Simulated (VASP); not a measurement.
# Li3Sc4Si4O16 (a cell with a defect) in VASP: further runs, part 2 of 2

VASP 6.6.1.

## 4. Single point, PBEsol

The input, INCAR:

```
SYSTEM = Li3Sc4Si4O16
  PREC = Accurate
  ENCUT = 520
  EDIFF = 1E-7
  ISMEAR = -1
  SIGMA = 0.05
  LREAL = Auto
  LASPH = .True.
  NELM = 100
  ALGO = Normal
  ISIF = 2
  LWAVE = .False.
  LCHARG = .True.
  GGA = PS
  LELF = .True.
  LVHAR = .True.
  NELECT = 166.0
  NBANDS = 102
```

The input, KPOINTS:

```
Automatic mesh
0
Gamma
  1 2 2
  0 0 0
```

The input, POSCAR:

```
Li3Sc4Si4O16
1.0
   10.3072000000      0.0000000000      0.0000000000
    0.0000000000      5.9006000000      0.0000000000
    0.0000000000      0.0000000000      4.7611000000
Li Sc Si O
3 4 4 16
Direct
    0.0083242782      0.5370640274      0.0229358762
    0.5075287178     -0.0255906179      0.4712986495
    0.5035315120      0.4936786090      0.4674760034
    0.2721786712      0.7548723859      0.0225578123
    0.7248137224      0.2448056130      0.9711411228
    0.2216411829      0.2581940820      0.5200478881
    0.7800469575      0.7427210792      0.4907899435
    0.1020063645      0.7462630919      0.5923421058
    0.9020199472      0.2679219062      0.4073008338
    0.4137399100      0.2584821883      0.0695637563
    0.5838151971      0.7312985120      0.9412530718
    0.1125814964      0.7011829305      0.2643926824
    0.8956360602      0.2728366607      0.7410682405
    0.4022139863      0.2718876047      0.7379387116
    0.5809337162      0.7282479748      0.2746634181
    0.4434667029      0.7331118869      0.8119552204
    0.5581535238      0.2235196421      0.2152443763
    0.0566400186      0.2487882588      0.2821406818
    0.9461735486      0.7593295597      0.6792757976
    0.1875388078      0.9504626648      0.6995442230
    0.8281977647      0.4793071891      0.2289386906
    0.3289254114      0.0546385113      0.2183739052
    0.6481197609      0.5203877572      0.7732456785
    0.8300314343      0.0691285632      0.2769318015
    0.1643220273      0.5397078263      0.7603494991
    0.6687170133      0.9511066671      0.7831383504
    0.3408685191      0.4855438430      0.2383902880
```

Run with:

```console
cat potpaw_PBE.64/Li_sv/POTCAR potpaw_PBE.64/Sc_sv/POTCAR potpaw_PBE.64/Si/POTCAR potpaw_PBE.64/O/POTCAR > POTCAR
mpirun -np 1 vasp_std > vasp.out
```

Wall time 4.7 min (1 thread of Intel Xeon Platinum 8488C (Sapphire Rapids), shared host); peak memory 0.39 GiB.

It converged, with:

```yaml
Free_energy: -213.5808 eV
Largest_force: 6.281 eV/Å
Band_gap_on_the_k_mesh: 3.77 eV, indirect (least direct gap 3.84 eV)
```

Forces in eV/Å, atoms in the order of the input:
```
Li  -0.331 -0.697 -0.175
Li  -0.324  0.308  0.420
Li  -0.231 -0.211  0.878
Sc   0.407  0.413  0.578
Sc   0.736 -0.358 -0.234
Sc  -0.408  0.196 -0.960
Sc  -0.250  1.036  0.053
Si  -3.389  0.228 -1.990
Si   4.905  2.021  0.624
Si  -0.423  0.703  1.414
Si   0.803  1.549 -1.123
O    0.133  0.828 -0.617
O   -0.682  0.617  0.298
O    0.024 -0.506 -0.458
O    1.563  0.474  0.418
O   -1.567  1.045 -0.951
O   -0.598  0.630 -0.557
O   -0.985  0.684  1.457
O    0.753 -0.197  0.161
O    0.721  1.701  0.862
O    0.267  0.665  1.028
O   -0.162 -0.299  0.066
O    1.610 -0.348 -0.561
O   -3.441 -5.061 -1.414
O    0.637 -1.849  0.697
O   -0.616 -1.489  0.336
O    0.847 -2.084 -0.252
```

Levels at points of the mesh, in eV from the valence-band top:
```tsv
k point	band 81	band 82	band 83	band 84	band 85	band 86
(0.00, 0.00, 0.00)	-0.74	-0.62	-0.07	3.77	4.13	4.30
(0.00, 0.50, 0.00)	-0.97	-0.81	-0.39	3.98	4.19	4.38
(0.00, 0.00, 0.50)	-0.58	-0.46	0.00	3.88	4.11	4.32
(0.00, 0.50, 0.50)	-0.74	-0.50	-0.32	4.03	4.24	4.43
```

Caveat: the k mesh is coarse (spacing up to 0.66 Å⁻¹), so the values aren't converged; the cell carries a net charge on a neutralising background, which shifts energy and pressure; the cell is charged against a uniform background, so pressure and absolute levels hang on convention; the PAW data sets were made with another functional, which shifts forces and pressure a little.

## 5. Single point, PBEsol

The input, INCAR:

```
SYSTEM = Li3Sc4Si4O16
  PREC = Accurate
  ENCUT = 520
  EDIFF = 1E-6
  ISMEAR = -1
  SIGMA = 0.05
  LREAL = Auto
  LASPH = .TRUE.
  NELM = 60
  ALGO = Normal
  ISIF = 2
  LWAVE = .FALSE.
  LCHARG = .TRUE.
  GGA = PS
  LELF = .TRUE.
  LVHAR = .TRUE.
  NELECT = 166.0
  NBANDS = 102
```

The input, KPOINTS:

```
regular mesh
0
G
  1 2 2
  0 0 0
```

The input, POSCAR:

```
Li3Sc4Si4O16
1.0
   10.3072000000      0.0000000000      0.0000000000
    0.0000000000      5.9006000000      0.0000000000
    0.0000000000      0.0000000000      4.7611000000
Li Sc Si O
3 4 4 16
Direct
   -0.0094303011      0.4754770701     -0.0119090126
    0.4884740764     -0.0250313527      0.5176534834
    0.5014941012      0.4881367996      0.4881434963
    0.2685016299      0.7596685083      0.0207094999
    0.7264145452      0.2431447649      0.9906534204
    0.2181484787      0.2530929058      0.5063325702
    0.7770587550      0.7423651832      0.4884375459
    0.0873952189      0.7561603905      0.5825544517
    0.9087725085      0.2588041894      0.4364747642
    0.4166893046      0.2489577331      0.0668332948
    0.5999495498      0.7584991357      0.9284619101
    0.1000950792      0.7531098532      0.2477158640
    0.9119741540      0.2441277158      0.7685828905
    0.4020005433      0.2640748398      0.7377916868
    0.5929932474      0.7443141375      0.2690344668
    0.4508207855      0.7584991357      0.7957824872
    0.5580662061      0.2593126123      0.1856293714
    0.0538749612      0.2398739111      0.2855222533
    0.9420017075      0.7288580822      0.6895255298
    0.1664855635      0.9689862048      0.7205477726
    0.8363959174      0.4617327051      0.2586167062
    0.3393356101      0.0351998102      0.2403856252
    0.6694058522      0.5284716808      0.7549515868
    0.8254133033      0.0268108328      0.2859633278
    0.1670773828      0.5331322238      0.7331288988
    0.6693088327      0.9710537911      0.7800088215
    0.3284597175      0.4745788564      0.2070949991
```

Run with:

```console
cat potpaw_PBE.64/Li_sv/POTCAR potpaw_PBE.64/Sc_sv/POTCAR potpaw_PBE.64/Si/POTCAR potpaw_PBE.64/O/POTCAR > POTCAR
mpirun -np 1 vasp_std > vasp.out
```

It took 4.4 min on 1 thread of Intel Xeon Platinum 8488C (Sapphire Rapids), shared host; peak memory 0.39 GiB.

It converged, with:

* Free energy: -214.2550 eV
* Largest force: 3.866 eV/Å
* Band gap on the k mesh: 3.82 eV, indirect (least direct gap 3.94 eV)

Forces in eV/Å, atoms in the order of the input:
```
Li   0.556  0.262  0.081
Li  -0.133  0.289 -0.330
Li  -0.073  0.373  0.332
Sc  -0.256 -0.102 -0.329
Sc   1.859  0.347 -0.132
Sc  -0.070  0.253 -0.255
Sc   0.331  0.422 -0.584
Si   0.754 -0.700 -0.432
Si   1.563 -2.859 -1.940
Si  -3.658  0.870  0.898
Si  -2.749 -2.446  0.102
O    0.503 -0.378 -0.324
O   -1.418  0.420  0.060
O    0.114 -0.641 -1.298
O    0.761  0.135 -0.750
O    0.391 -0.013  0.495
O    1.138 -0.009  1.383
O   -0.640  0.814  1.032
O   -0.720 -0.148  0.633
O    0.601 -0.130  0.367
O   -0.676  0.305  0.226
O    0.591  1.017 -0.709
O   -0.327  1.237  1.348
O    0.008  2.070  0.571
O   -0.285  0.953 -0.227
O    0.572 -0.251 -0.703
O    1.263 -2.090  0.485
```

Levels at points of the mesh, in eV from the valence-band top:
```csv
k point,band 81,band 82,band 83,band 84,band 85,band 86
"(0.00, 0.00, 0.00)",-0.73,-0.67,-0.13,3.82,4.34,4.38
"(0.00, 0.50, 0.00)",-0.91,-0.74,-0.60,4.33,4.40,4.57
"(0.00, 0.00, 0.50)",-0.66,-0.60,0.00,4.17,4.21,4.52
"(0.00, 0.50, 0.50)",-0.64,-0.52,-0.48,4.44,4.50,4.57
```

Caveat: the k mesh is coarse (spacing up to 0.66 Å⁻¹), so the values aren't converged; the cell carries a net charge on a neutralising background, which shifts energy and pressure; the cell is charged against a uniform background, so pressure and absolute levels hang on convention; the PAW data sets were made with another functional, which shifts forces and pressure a little.
